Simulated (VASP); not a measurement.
# MoPd3 in VASP: relaxation of the atoms with RPBE

Aim: the relaxation of the atoms of MoPd3 with RPBE.

Everything below comes from runs of VASP 6.6.1. Logs are shortened: lines on timing, memory, paths and dates and some standing lists are left out, and cuts for length are marked.

## 1. The cell of the first run

The cell holds a slab with vacuum, 8 atoms: a = 2.796 Å, b = 2.796 Å, c = 30.868 Å, α = 90.00°, β = 90.00°, γ = 120.00°.

## 2. Relaxation of the atoms, RPBE (the (0 0 1) slab of MoPd4, cut from the database cell, not relaxed)

INCAR

```
ALGO = Fast
DIPOL = 0.5 0.5 0.500
EDIFF = 1E-6
EDIFFG = -0.01
ENCUT = 520
GGA = RP
IBRION = 2
IDIPOL = 3
ISIF = 2
ISMEAR = 0
LASPH = True
LCHARG = False
LDIPOL = True
LREAL = False
LWAVE = False
NELM = 80
NSW = 40
PREC = Accurate
SIGMA = 0.05
```

KPOINTS

```
k-points
0
Gamma
  11 11 1
```

POSCAR

```
MoPd3
1.0
    2.7958562758      0.0000000000      0.0000000000
   -1.3979281379      2.4212825602      0.0000000000
    0.0000000000      0.0000000000     30.8679112449
Pd Mo
6 2
Selective dynamics
Direct
    0.3333333333      0.6666666667      0.2429707647  F F F
    0.0000000000      0.0000000000      0.3870235846  F F F
    0.3333333334      0.6666666667      0.4625543181  F F F
    0.6666666667      0.3333333333      0.5374456819  T T T
    0.0000000000      0.0000000000      0.6129764154  T T T
    0.6666666667      0.3333333333      0.7570292353  T T T
    0.6666666667      0.3333333333      0.3149971747  F F F
    0.3333333334      0.6666666667      0.6850028253  T T T
```

Potentials or basis: VASP PAW PBE potentials, release 64 (Pd, Mo_sv).

On the command line:

```sh
> cat potpaw_PBE.64/Pd/POTCAR potpaw_PBE.64/Mo_sv/POTCAR > POTCAR
> mpirun -np 1 vasp_std > vasp.out
```

OUTCAR:

```text
EDIFF = 1E-6
   EDIFFG = -0.01
   ENCUT = 520
   GGA = RP
   IBRION = 2
   ISIF = 2
   ISMEAR = 0
   LASPH = True
   LREAL = False
   NELM = 80
   NSW = 40
   PREC = Accurate

 ion  position               nearest neighbor table
   1  0.333  0.667  0.243-   7 2.75   7 2.75   7 2.75
   2  0.000  0.000  0.387-   7 2.75   7 2.75   7 2.75   3 2.84   3 2.84   3 2.84
   3  0.333  0.667  0.463-   4 2.82   4 2.82   4 2.82   2 2.84   2 2.84   2 2.84
   4  0.667  0.333  0.537-   3 2.82   3 2.82   3 2.82   5 2.84   5 2.84   5 2.84
   5  0.000  0.000  0.613-   8 2.75   8 2.75   8 2.75   4 2.84   4 2.84   4 2.84
   6  0.667  0.333  0.757-   8 2.75   8 2.75   8 2.75
   7  0.667  0.333  0.315-   2 2.75   2 2.75   2 2.75   1 2.75   1 2.75   1 2.75
   8  0.333  0.667  0.685-   5 2.75   5 2.75   5 2.75   6 2.75   6 2.75   6 2.75

  LATTYP: Found a hexagonal cell.
 ALAT       =     2.7958562758
 C/A-ratio  =    11.0405930062

  Lattice vectors:

 A1 = (   2.7958562758,   0.0000000000,   0.0000000000)
 A2 = (  -1.3979281379,   2.4212825602,   0.0000000000)
 A3 = (   0.0000000000,   0.0000000000,  30.8679112449)

Analysis of symmetry for initial positions (statically):
=====================================================================
 Subroutine PRICEL returns:
 Original cell was already a primitive cell.

 Routine SETGRP: Setting up the symmetry group for a
 hexagonal supercell.

 Subroutine GETGRP returns: Found 12 space group operations
 (whereof 12 operations were pure point group operations)
 out of a pool of 24 trial point group operations.

The static configuration has the point symmetry D_3d.

Analysis of symmetry for dynamics (positions and initial velocities):
=====================================================================
 Subroutine PRICEL returns:
 Original cell was already a primitive cell.

 Routine SETGRP: Setting up the symmetry group for a
 hexagonal supercell.

 Subroutine GETGRP returns: Found 12 space group operations
 (whereof 12 operations were pure point group operations)
 out of a pool of 24 trial point group operations.

The dynamic configuration has the point symmetry D_3d.

Analysis of constrained symmetry for selective dynamics:
=====================================================================
 Subroutine PRICEL returns:
 Original cell was already a primitive cell.

 Routine SETGRP: Setting up the symmetry group for a
 hexagonal supercell.

 Subroutine GETGRP returns: Found  6 space group operations
 (whereof  6 operations were pure point group operations)
 out of a pool of 24 trial point group operations.

The constrained configuration has the point symmetry C_3v.

 Subroutine INISYM returns: Found  6 space group operations
 (whereof  6 operations are pure point group operations),
 and found     1 'primitive' translations

----------------------------------------------------------------------------------------

                                     Primitive cell

  volume of cell :     208.9621

  direct lattice vectors                    reciprocal lattice vectors
     2.795856276  0.000000000  0.000000000     0.357672177  0.206502128  0.000000000
    -1.397928138  2.421282560  0.000000000     0.000000000  0.413004255  0.000000000
     0.000000000  0.000000000 30.867911245     0.000000000  0.000000000  0.032396102

  length of vectors
     2.795856276  2.795856276 30.867911245     0.413004255  0.413004255  0.032396102

  position of ions in fractional coordinates (direct lattice)
     0.333333333  0.666666667  0.242970765
     0.000000000  0.000000000  0.387023585
     0.333333333  0.666666667  0.462554318
     0.666666667  0.333333333  0.537445682
     0.000000000  0.000000000  0.612976415
     0.666666667  0.333333333  0.757029235
     0.666666667  0.333333333  0.314997175
     0.333333333  0.666666667  0.685002825

  ion indices of the primitive-cell ions
   primitive index   ion index
                 1           1
                 2           2
                 3           3
[... 48 lines left out ...]
  0.272727  0.272727  0.000000      6.000000
  0.363636  0.272727  0.000000      6.000000
   k-points           NKPTS =     16   k-points in BZ     NKDIM =     16   number of bands    NBANDS=     52
   number of dos      NEDOS =    301   number of ions     NIONS =      8
   total plane-waves  NPLWV = 138240
   dimension x,y,z NGX =    24 NGY =   24 NGZ =  240
   dimension x,y,z NGXF=    48 NGYF=   48 NGZF=  480
   ions per type =               6   2
   NGX,Y,Z   is equivalent  to a cutoff of  14.27, 14.27, 12.93 a.u.
   NGXF,Y,Z  is equivalent  to a cutoff of  28.54, 28.54, 25.85 a.u.
 SYSTEM =  unknown system
   PREC   = accura    normal or accurate (medium, high low for compatibility)
   ISTART =      0    job   : 0-new  1-cont  2-samecut
   ICHARG =      2    charge: 1-file 2-atom 10-const
   ISPIN  =      1    spin polarized calculation?
   LNONCOLLINEAR =      F non collinear calculations
   LSORBIT =      F    spin-orbit coupling
   LASPH  =      T    aspherical Exc in radial PAW
   ENCUT  =  520.0 eV  38.22 Ry    6.18 a.u.   5.20  5.20 57.39*2*pi/ulx,y,z
   NELM   =     80;   NELMIN=  2; NELMDL= -5     # of ELM steps
   EDIFF  = 0.1E-05   stopping-criterion for ELM
   LREAL  =      F    real-space projection
   EDIFFG = -.1E-01   stopping-criterion for IOM
   NSW    =     40    number of steps for IOM
   IBRION =      2    ionic relax: 0-MD 1-quasi-New 2-CG
   NFREE  =      1    steps in history (QN), initial steepest desc. (CG)
   ISIF   =      2    stress and relaxation
   ISYM   =      2    0-nonsym 1-usesym 2-fastsym
   POTIM  = 0.5000    time-step for ionic-motion
   TEBEG  =    0.0;   TEEND  =   0.0 temperature during run
   PSTRESS=    0.0 pullay stress
   NELECT =      88.0000    total number of electrons
   NUPDOWN=      -1.0000    fix difference up-down
   EMIN   =  10.00;   EMAX   =-10.00  energy-range for DOS
   EFERMI =   0.00;   METHOD = LEGACY
   ISMEAR =     0;   SIGMA  =   0.05  broadening in eV -4-tet -1-fermi 0-gaus
   EFERMI_NEDOS =   21; number of points for ismear=-14 and -15
   IALGO  =     68    algorithm
   IMIX   =      4    mixing-type and parameters
     AMIX     =   0.40;   BMIX     =  1.00
     AMIX_MAG =   1.60;   BMIX_MAG =  1.00
  volume/ion in A,a.u.               =      26.12       176.27
  Fermi-wavevector in a.u.,A,eV,Ry     =   1.227100  2.318882 20.487296  1.505774
  Thomas-Fermi vector in A             =   2.362076
   LORBIT       =      0    0 simple, 1 ext, 2 COOP (PROOUT), +10 PAW based schemes
   GGA     = RP    functional components
   LHFCALC =     F    Hartree Fock is set to
   AEXX    =    0.0000 exact exchange contribution
   IVDW    =     0    specifies the selected vdW correction
   LEPSILON=     F    determine dielectric tensor
   LRPA    =     F    only Hartree local field effects (RPA)
 conjugate gradient relaxation of ions
 non-spin polarized calculation
 RMM-DIIS sequential band-by-band and
 Gauss-broadening in eV      SIGMA  =   0.05
  energy-cutoff  :      520.00
  volume of cell :      208.96
 maximum number of plane-waves:      5665
 NGX is ok and might be reduce to    24
   NGX = 11   NGY = 11   NGZ =115

--------------------------------------- Ionic step        1  -------------------------------------------

 number of electron      88.0000015 magnetization

 Free energy of the ion-electron system (eV)
  ---------------------------------------------------
  ext. energy  EPLUGINS =         0.00000000
  ---------------------------------------------------
  free energy    TOTEN  =       -47.97081846 eV

  energy without entropy =      -47.95058086  energy(sigma->0) =      -47.96069966

------------------------ aborting loop because EDIFF is reached ----------------------------------------

  FORCE on cell =-STRESS in cart. coord.  units (eV):
  Direction    XX          YY          ZZ          XY          YZ          ZX
  --------------------------------------------------------------------------------------
  -------------------------------------------------------------------------------------
  Total        1.4188103      1.4188103      1.3304036     -0.0000000      0.0000000      0.0000000
  in kB       10.8784585     10.8784585     10.2006170     -0.0000000      0.0000000      0.0000000
  external PRESSURE =      10.6525113 kB  Pullay stress =       0.0000000 kB
[... 107 lines left out ...]
  FREE ENERGIE OF THE ION-ELECTRON SYSTEM (eV)
  ---------------------------------------------------
  free  energy   TOTEN  =       -47.9718957705 eV

  energy  without entropy=      -47.9518561460  energy(sigma->0) =      -47.96187596

[... ionic steps 4 to 11 ...]

--------------------------------------- Ionic step       12  -------------------------------------------

 number of electron      88.0000009 magnetization

------------------------ aborting loop because EDIFF is reached ----------------------------------------
[... 73 lines left out ...]
  FREE ENERGIE OF THE ION-ELECTRON SYSTEM (eV)
  ---------------------------------------------------
  free  energy   TOTEN  =       -47.9767138391 eV

  energy  without entropy=      -47.9563007015  energy(sigma->0) =      -47.96650727

 dipolmoment           0.000000      0.000000     -0.001503 electrons x Angstroem

--------------------------------------- Ionic step       14  -------------------------------------------

 number of electron      88.0000009 magnetization

 dipolmoment           0.000000      0.000000      0.000603 electrons x Angstroem

 Free energy of the ion-electron system (eV)
  ---------------------------------------------------
  ext. energy  EPLUGINS =         0.00000000
  ---------------------------------------------------
  free energy    TOTEN  =       -47.97671937 eV

  energy without entropy =      -47.95630754  energy(sigma->0) =      -47.96651346

 E-fermi :   4.4046     XC(G=0):  -8.2100

 val. band max:        4.3983333106   @ k =   0.2727   0.2727   0.0000
 cond. band min:       4.4056303551   @ k =   0.3636   0.1818   0.0000
 fundamental gap:      0.0072970445
 Fermi energy:         4.4045800403

 k-point     1 :       0.0000    0.0000    0.0000
  band No.  band energies     occupation
      1     -56.8126      2.00000
      2     -56.8120      2.00000
      3     -31.0175      2.00000
      4     -31.0157      2.00000
      5     -30.2160      2.00000
      6     -30.2160      2.00000
[... 869 lines left out ...]
     51      10.0482      0.00000
     52      10.3970      0.00000

------------------------ aborting loop because EDIFF is reached ----------------------------------------

 vacuum level on the upper side and lower side of the slab       (xc-potential included)        -0.160        -0.151

  FORCE on cell =-STRESS in cart. coord.  units (eV):
  Direction    XX          YY          ZZ          XY          YZ          ZX
  --------------------------------------------------------------------------------------
  -------------------------------------------------------------------------------------
  Total        1.0908322      1.0908322      0.4248818      0.0000000     -0.0000000      0.0000000
  in kB        8.3637486      8.3637486      3.2577008      0.0000000     -0.0000000      0.0000000
  external PRESSURE =       6.6617327 kB  Pullay stress =       0.0000000 kB
[... 23 lines left out ...]
  FREE ENERGIE OF THE ION-ELECTRON SYSTEM (eV)
  ---------------------------------------------------
  free  energy   TOTEN  =       -47.9767193738 eV

  energy  without entropy=      -47.9563075379  energy(sigma->0) =      -47.96651346

 reached required accuracy - stopping structural energy minimisation

 vacuum level on the upper side and lower side of the slab         8.394         8.405
```

Run time: 30 min. Hardware: 1 thread of Intel Xeon 6975P-C (Granite Rapids), shared host; peak memory 0.48 GiB.

What came out:

```yaml
Free_energy: -47.9767 eV
Energy_gained_by_relaxing: 0.7 meV/atom
Ionic_steps: 14
Band_gap_on_the_k_mesh: none (metal or under the smearing width)
```

Step by step:
```
step  energy change (eV)  largest force (eV/Å)  pressure (GPa)
   1              0.0000                0.1181            1.07
   2             -0.0010                0.1174            1.06
   3             -0.0011                0.1171            1.05
   4             -0.0015                0.1168            1.04
   5             -0.0025                0.1164            1.01
   6             -0.0029                0.1319            0.95
   7             -0.0030                0.1144            0.98
   8             -0.0034                0.1147            0.96
   9             -0.0043                0.1142            0.92
  10             -0.0051                0.1116            0.84
  11             -0.0057                0.1129            0.76
  12             -0.0059                0.1163            0.68
  13             -0.0059                0.1143            0.67
  14             -0.0059                0.1149            0.67
```

Final structure:
```xyz
8
Lattice="2.7959 0.0000 0.0000 -1.3979 2.4213 0.0000 0.0000 0.0000 30.8679" Properties=species:S:1:pos:R:3 pbc="T T T"
Pd    0.0000    1.6142    7.5000
Pd    0.0000    0.0000   11.9466
Pd    0.0000    1.6142   14.2781
Pd    1.3979    0.8071   16.6312
Pd    0.0000    0.0000   18.9900
Pd    1.3979    0.8071   23.4465
Mo    1.3979    0.8071    9.7233
Mo    0.0000    1.6142   21.2103
```

Caveat: the PAW data sets were made with another functional, which shifts forces and pressure a little.
